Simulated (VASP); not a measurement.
# LuPt3 (Pm-3m) in VASP: notebook

The runs below take LuPt3 through single point, with LDA, BLYP, PBEsol.

Everything below comes from runs of VASP 6.6.1. Logs are shortened: lines on timing, memory, paths and dates and some standing lists are left out, and cuts for length are marked.

## (1) The cell of the first run

The structure is cubic, space group Pm-3m (No. 221). Conventional cell: a = 4.027 Å, b = 4.027 Å, c = 4.027 Å, α = 90.00°, β = 90.00°, γ = 90.00°. Within 3.8 Å of Lu (site symmetry m-3m) lie 12 Pt at 2.85 Å. Within 3.8 Å of Pt (site symmetry 4/mmm) lie 4 Lu at 2.85 Å and 8 Pt at 2.85 Å.

## (2) Single point, LDA

INCAR

```
SYSTEM = LuPt3
PREC = Accurate ; ENCUT = 600
EDIFF = 1E-6 ; ISMEAR = -1
SIGMA = 0.05 ; LREAL = .FALSE.
LASPH = .TRUE. ; NELM = 120
ALGO = Normal ; ISIF = 2
LWAVE = .FALSE. ; LCHARG = .TRUE.
GGA = CA ; LELF = .TRUE.
LVHAR = .TRUE. ; NBANDS = 36
GGA_COMPAT = .FALSE.
```

KPOINTS

```
regular mesh
0
G
  5 5 5
  0 0 0
```

POSCAR

```
LuPt3
1.0
    4.0270000000      0.0000000000      0.0000000000
    0.0000000000      4.0270000000      0.0000000000
    0.0000000000      0.0000000000      4.0270000000
Lu Pt
1 3
Direct
    0.0000000000      0.0000000000      0.0000000000
    0.0000000000      0.5000000000      0.5000000000
    0.5000000000      0.0000000000      0.5000000000
    0.5000000000      0.5000000000      0.0000000000
```

Potentials or basis: VASP PAW PBE potentials, release 64 (Lu, Pt).

Started as:

```
> cat potpaw_PBE.64/Lu/POTCAR potpaw_PBE.64/Pt/POTCAR > POTCAR
> mpirun -np 1 vasp_std > vasp.out
```

OUTCAR:

```text
SYSTEM = LuPt3
   PREC = Accurate
   ENCUT = 600
   EDIFF = 1E-6
   ISMEAR = -1
   LREAL = .FALSE.
   LASPH = .TRUE.
   NELM = 120
   ISIF = 2
   GGA = CA

 ion  position               nearest neighbor table
   1  0.000  0.000  0.000-   2 2.85   3 2.85   4 2.85   2 2.85   3 2.85   2 2.85   4 2.85   2 2.85
                             3 2.85   4 2.85   3 2.85   4 2.85
   2  0.000  0.500  0.500-   1 2.85   3 2.85   4 2.85   1 2.85   4 2.85   1 2.85   3 2.85   1 2.85
                             3 2.85   4 2.85   4 2.85   3 2.85
   3  0.500  0.000  0.500-   1 2.85   2 2.85   4 2.85   1 2.85   4 2.85   2 2.85   4 2.85   4 2.85
                             1 2.85   2 2.85   1 2.85   2 2.85
   4  0.500  0.500  0.000-   1 2.85   2 2.85   3 2.85   2 2.85   3 2.85   1 2.85   3 2.85   3 2.85
                             1 2.85   2 2.85   2 2.85   1 2.85

  LATTYP: Found a simple cubic cell.
 ALAT       =     4.0270000000

  Lattice vectors:

 A1 = (   4.0270000000,   0.0000000000,   0.0000000000)
 A2 = (   0.0000000000,   4.0270000000,   0.0000000000)
 A3 = (   0.0000000000,   0.0000000000,   4.0270000000)

Analysis of symmetry for initial positions (statically):
=====================================================================
 Subroutine PRICEL returns:
 Original cell was already a primitive cell.

 Routine SETGRP: Setting up the symmetry group for a
 simple cubic supercell.

 Subroutine GETGRP returns: Found 48 space group operations
 (whereof 48 operations were pure point group operations)
 out of a pool of 48 trial point group operations.

The static configuration has the point symmetry O_h .

Analysis of symmetry for dynamics (positions and initial velocities):
=====================================================================
 Subroutine PRICEL returns:
 Original cell was already a primitive cell.

 Routine SETGRP: Setting up the symmetry group for a
 simple cubic supercell.

 Subroutine GETGRP returns: Found 48 space group operations
 (whereof 48 operations were pure point group operations)
 out of a pool of 48 trial point group operations.

The dynamic configuration has the point symmetry O_h .

 Subroutine INISYM returns: Found 48 space group operations
 (whereof 48 operations are pure point group operations),
 and found     1 'primitive' translations

----------------------------------------------------------------------------------------

                                     Primitive cell

  volume of cell :      65.3048

  direct lattice vectors                    reciprocal lattice vectors
     4.027000000  0.000000000  0.000000000     0.248323814  0.000000000  0.000000000
     0.000000000  4.027000000  0.000000000     0.000000000  0.248323814  0.000000000
     0.000000000  0.000000000  4.027000000     0.000000000  0.000000000  0.248323814

  length of vectors
     4.027000000  4.027000000  4.027000000     0.248323814  0.248323814  0.248323814

  position of ions in fractional coordinates (direct lattice)
     0.000000000  0.000000000  0.000000000
     0.000000000  0.500000000  0.500000000
     0.500000000  0.000000000  0.500000000
     0.500000000  0.500000000  0.000000000

  ion indices of the primitive-cell ions
   primitive index   ion index
                 1           1
                 2           2
                 3           3
                 4           4

----------------------------------------------------------------------------------------

 KPOINTS: regular mesh

Automatic generation of k-mesh.
 Grid dimensions read from file:
 generate k-points for:    5    5    5

 Generating k-lattice:

  Cartesian coordinates                     Fractional coordinates (reciprocal lattice)
     0.049664763  0.000000000  0.000000000     0.200000000  0.000000000  0.000000000
     0.000000000  0.049664763  0.000000000     0.000000000  0.200000000  0.000000000
     0.000000000  0.000000000  0.049664763     0.000000000  0.000000000  0.200000000

  Length of vectors
     0.049664763  0.049664763  0.049664763

  Shift w.r.t. Gamma in fractional coordinates (k-lattice)
     0.000000000  0.000000000  0.000000000

 Subroutine IBZKPT returns following result:
 ===========================================

 Found     10 irreducible k-points:

 Following reciprocal coordinates:
            Coordinates               Weight
  0.000000  0.000000  0.000000      1.000000
  0.200000  0.000000  0.000000      6.000000
  0.400000  0.000000  0.000000      6.000000
  0.200000  0.200000  0.000000     12.000000
  0.400000  0.200000  0.000000     24.000000
  0.400000  0.400000  0.000000     12.000000
  0.200000  0.200000  0.200000      8.000000
  0.400000  0.200000  0.200000     24.000000
  0.400000  0.400000  0.200000     24.000000
  0.400000  0.400000  0.400000      8.000000
   k-points           NKPTS =     10   k-points in BZ     NKDIM =     10   number of bands    NBANDS=     36
   number of dos      NEDOS =    301   number of ions     NIONS =      4
   total plane-waves  NPLWV =  32768
   dimension x,y,z NGX =    32 NGY =   32 NGZ =   32
   dimension x,y,z NGXF=    64 NGYF=   64 NGZF=   64
   ions per type =               1   3
   NGX,Y,Z   is equivalent  to a cutoff of  13.21, 13.21, 13.21 a.u.
   NGXF,Y,Z  is equivalent  to a cutoff of  26.42, 26.42, 26.42 a.u.
 SYSTEM =  LuPt3
   PREC   = accura    normal or accurate (medium, high low for compatibility)
   ISTART =      0    job   : 0-new  1-cont  2-samecut
   ICHARG =      2    charge: 1-file 2-atom 10-const
   ISPIN  =      1    spin polarized calculation?
   LNONCOLLINEAR =      F non collinear calculations
   LSORBIT =      F    spin-orbit coupling
   LASPH  =      T    aspherical Exc in radial PAW
   ENCUT  =  600.0 eV  44.10 Ry    6.64 a.u.   8.04  8.04  8.04*2*pi/ulx,y,z
   NELM   =    120;   NELMIN=  2; NELMDL= -5     # of ELM steps
   EDIFF  = 0.1E-05   stopping-criterion for ELM
   LREAL  =      F    real-space projection
   EDIFFG = 0.1E-04   stopping-criterion for IOM
   NSW    =      0    number of steps for IOM
   IBRION =     -1    ionic relax: 0-MD 1-quasi-New 2-CG
   NFREE  =      0    steps in history (QN), initial steepest desc. (CG)
   ISIF   =      2    stress and relaxation
   ISYM   =      2    0-nonsym 1-usesym 2-fastsym
   POTIM  = 0.5000    time-step for ionic-motion
   TEBEG  =    0.0;   TEEND  =   0.0 temperature during run
   PSTRESS=    0.0 pullay stress
   NELECT =      55.0000    total number of electrons
   NUPDOWN=      -1.0000    fix difference up-down
   EMIN   =  10.00;   EMAX   =-10.00  energy-range for DOS
   EFERMI =   0.00;   METHOD = LEGACY
   ISMEAR =    -1;   SIGMA  =   0.05  broadening in eV -4-tet -1-fermi 0-gaus
   EFERMI_NEDOS =   21; number of points for ismear=-14 and -15
   IALGO  =     38    algorithm
   IMIX   =      4    mixing-type and parameters
     AMIX     =   0.40;   BMIX     =  1.00
     AMIX_MAG =   1.60;   BMIX_MAG =  1.00
  volume/ion in A,a.u.               =      16.33       110.17
  Fermi-wavevector in a.u.,A,eV,Ry     =   1.546016  2.921547 32.520193  2.390167
  Thomas-Fermi vector in A             =   2.651313
   LORBIT       =      0    0 simple, 1 ext, 2 COOP (PROOUT), +10 PAW based schemes
   GGA     = CA    functional components
   LHFCALC =     F    Hartree Fock is set to
   AEXX    =    0.0000 exact exchange contribution
   IVDW    =     0    specifies the selected vdW correction
   LEPSILON=     F    determine dielectric tensor
   LRPA    =     F    only Hartree local field effects (RPA)
 non-spin polarized calculation
  energy-cutoff  :      600.00
  volume of cell :       65.30
 maximum number of plane-waves:      2203
   NGX = 17   NGY = 17   NGZ = 17

 number of electron      55.0000020 magnetization

 Free energy of the ion-electron system (eV)
  ---------------------------------------------------
  ext. energy  EPLUGINS =         0.00000000
  ---------------------------------------------------
  free energy    TOTEN  =       -32.09535665 eV

  energy without entropy =      -32.08351969  energy(sigma->0) =      -32.08943817

 E-fermi :   8.3808     XC(G=0): -13.4805

 val. band max:        8.3667482884   @ k =   0.4000   0.4000   0.4000
 cond. band min:       8.5084596315   @ k =   0.2000   0.2000   0.2000
 fundamental gap:      0.1417113431
 Fermi energy:         8.3807822487

 k-point     1 :       0.0000    0.0000    0.0000
  band No.  band energies     occupation
      1     -46.4060      2.00000
      2     -17.3753      2.00000
      3     -17.3753      2.00000
      4     -17.3753      2.00000
      5      -0.7028      2.00000
      6       2.3000      2.00000
[... 28 lines left out ...]
     35      15.5634      0.00000
     36      18.9293      0.00000

 k-point     2 :       0.2000    0.0000    0.0000
  band No.  band energies     occupation
      1     -46.4051      2.00000
      2     -17.4148      2.00000
      3     -17.3807      2.00000
      4     -17.3807      2.00000
      5      -0.1614      2.00000
      6       2.5061      2.00000
[... 28 lines left out ...]
     35      15.5084      0.00000
     36      16.0985      0.00000

 k-point     3 :       0.4000    0.0000    0.0000
  band No.  band energies     occupation
      1     -46.4037      2.00000
      2     -17.4778      2.00000
      3     -17.3893      2.00000
      4     -17.3893      2.00000
      5       1.2354      2.00000
      6       2.6253      2.00000
[... 28 lines left out ...]
     35      17.0510      0.00000
     36      17.0510      0.00000

 k-point     4 :       0.2000    0.2000    0.0000
  band No.  band energies     occupation
      1     -46.4044      2.00000
      2     -17.4246      2.00000
      3     -17.4047      2.00000
      4     -17.3858      2.00000
      5       0.3334      2.00000
      6       2.8397      2.00000
[... 28 lines left out ...]
     35      16.5408      0.00000
     36      16.8209      0.00000

 k-point     5 :       0.4000    0.2000    0.0000
  band No.  band energies     occupation
      1     -46.4032      2.00000
      2     -17.4696      2.00000
      3     -17.4137      2.00000
      4     -17.3940      2.00000
      5       1.6191      2.00000
      6       2.9959      2.00000
[... 28 lines left out ...]
     35      15.7210      0.00000
     36      17.8104      0.00000

 k-point     6 :       0.4000    0.4000    0.0000
  band No.  band energies     occupation
      1     -46.4025      2.00000
      2     -17.4584      2.00000
      3     -17.4509      2.00000
      4     -17.4015      2.00000
      5       2.5676      2.00000
      6       3.4882      2.00000
[... 28 lines left out ...]
     35      16.0775      0.00000
     36      18.4179      0.00000

 k-point     7 :       0.2000    0.2000    0.2000
  band No.  band energies     occupation
      1     -46.4038      2.00000
      2     -17.4339      2.00000
      3     -17.4044      2.00000
      4     -17.4044      2.00000
      5       0.7432      2.00000
      6       2.9686      2.00000
[... 28 lines left out ...]
     35      15.8405      0.00000
     36      17.4731      0.00000

 k-point     8 :       0.4000    0.2000    0.2000
  band No.  band energies     occupation
      1     -46.4029      2.00000
      2     -17.4618      2.00000
      3     -17.4215      2.00000
      4     -17.4040      2.00000
      5       1.7800      2.00000
      6       2.9197      2.00000
[... 28 lines left out ...]
     35      16.1642      0.00000
     36      16.6221      0.00000

 k-point     9 :       0.4000    0.4000    0.2000
  band No.  band energies     occupation
      1     -46.4025      2.00000
      2     -17.4510      2.00000
      3     -17.4417      2.00000
      4     -17.4107      2.00000
      5       2.2130      2.00000
      6       2.8414      2.00000
[... 28 lines left out ...]
     35      15.3691      0.00000
     36      17.4146      0.00000

 k-point    10 :       0.4000    0.4000    0.4000
  band No.  band energies     occupation
      1     -46.4024      2.00000
      2     -17.4378      2.00000
      3     -17.4268      2.00000
      4     -17.4268      2.00000
      5       1.9816      2.00000
      6       2.2788      2.00000
[... 28 lines left out ...]
     35      14.9856      0.00000
     36      18.0795      0.00000

------------------------ aborting loop because EDIFF is reached ----------------------------------------

  FORCE on cell =-STRESS in cart. coord.  units (eV):
  Direction    XX          YY          ZZ          XY          YZ          ZX
  --------------------------------------------------------------------------------------
  -------------------------------------------------------------------------------------
  Total       -1.4676791     -1.4676791     -1.4676791      0.0000000      0.0000000     -0.0000000
  in kB      -36.0078171    -36.0078171    -36.0078171      0.0000000      0.0000000     -0.0000000
  external PRESSURE =     -36.0078171 kB  Pullay stress =       0.0000000 kB

 VOLUME and BASIS-vectors are now :
 -----------------------------------------------------------------------------
  energy-cutoff  :      600.00
  volume of cell :       65.30
      direct lattice vectors                 reciprocal lattice vectors
     4.027000000  0.000000000  0.000000000     0.248323814  0.000000000  0.000000000
     0.000000000  4.027000000  0.000000000     0.000000000  0.248323814  0.000000000
     0.000000000  0.000000000  4.027000000     0.000000000  0.000000000  0.248323814

 POSITION                                       TOTAL-FORCE (eV/Angst)
 -----------------------------------------------------------------------------------
      0.00000      0.00000      0.00000         0.000000      0.000000      0.000000
      0.00000      2.01350      2.01350         0.000000      0.000000      0.000000
      2.01350      0.00000      2.01350         0.000000      0.000000      0.000000
      2.01350      2.01350      0.00000         0.000000      0.000000      0.000000
 -----------------------------------------------------------------------------------
    total drift:                                0.000000     -0.000000     -0.000000

  FREE ENERGIE OF THE ION-ELECTRON SYSTEM (eV)
  ---------------------------------------------------
  free  energy   TOTEN  =       -32.0953566504 eV

  energy  without entropy=      -32.0835196917  energy(sigma->0) =      -32.08943817
```

It took 23 s on 1 thread of AMD EPYC 7R43 (Zen 3), shared host; peak memory 0.14 GiB.

What came out:

| Quantity | Value |
| --- | --- |
| Free energy | -32.0954 eV |
| Pressure | -3.6 GPa |
| Band gap on the k mesh | zero (an odd number of electrons rules out a gap without spin polarisation) |

Caveat: the cell stands under tension; the PAW data sets were made with another functional, which shifts forces and pressure a little; spin-orbit coupling is left out, which moves the levels of the heavy elements.

## (3) Single point, BLYP

INCAR

```
SYSTEM = LuPt3
PREC = Accurate
ENCUT = 600
EDIFF = 1E-6
ISMEAR = -1
SIGMA = 0.05
LREAL = .FALSE.
LASPH = .TRUE.
NELM = 120
ALGO = Normal
ISIF = 2
LWAVE = .FALSE.
LCHARG = .FALSE.
GGA = B5
ALDAX = 1.0
AGGAX = 1.0
AGGAC = 1.0
ALDAC = 0.0
NBANDS = 36
GGA_COMPAT = .FALSE.
```

KPOINTS

```
Automatic mesh
0
G
  5 5 5
  0 0 0
```

POSCAR is that of step 2.

Potentials or basis: VASP PAW PBE potentials, release 64 (Lu, Pt).

Started as:

```
> cat potpaw_PBE.64/Lu/POTCAR potpaw_PBE.64/Pt/POTCAR > POTCAR
> mpirun -np 1 vasp_std > vasp.out
```

Wall time 45 s (1 thread of AMD EPYC 7R43 (Zen 3), shared host); peak memory 0.16 GiB.

The run converged. Its results:

- Free energy: -22.4421 eV
- Pressure: 21.6 GPa
- Band gap on the k mesh: zero (an odd number of electrons rules out a gap without spin polarisation)

Levels at points of the mesh, in eV from the Fermi level:
| k point | band 25 | band 26 | band 27 | band 28 | band 29 | band 30 |
| --- | --- | --- | --- | --- | --- | --- |
| (0.00, 0.00, 0.00) | 0.40 | 0.40 | 0.40 | 2.88 | 2.88 | 2.88 |

Caveat: the cell stands under pressure; the PAW data sets were made with another functional, which shifts forces and pressure a little; spin-orbit coupling is left out, which moves the levels of the heavy elements.

(Continued in part 2 of 2.)
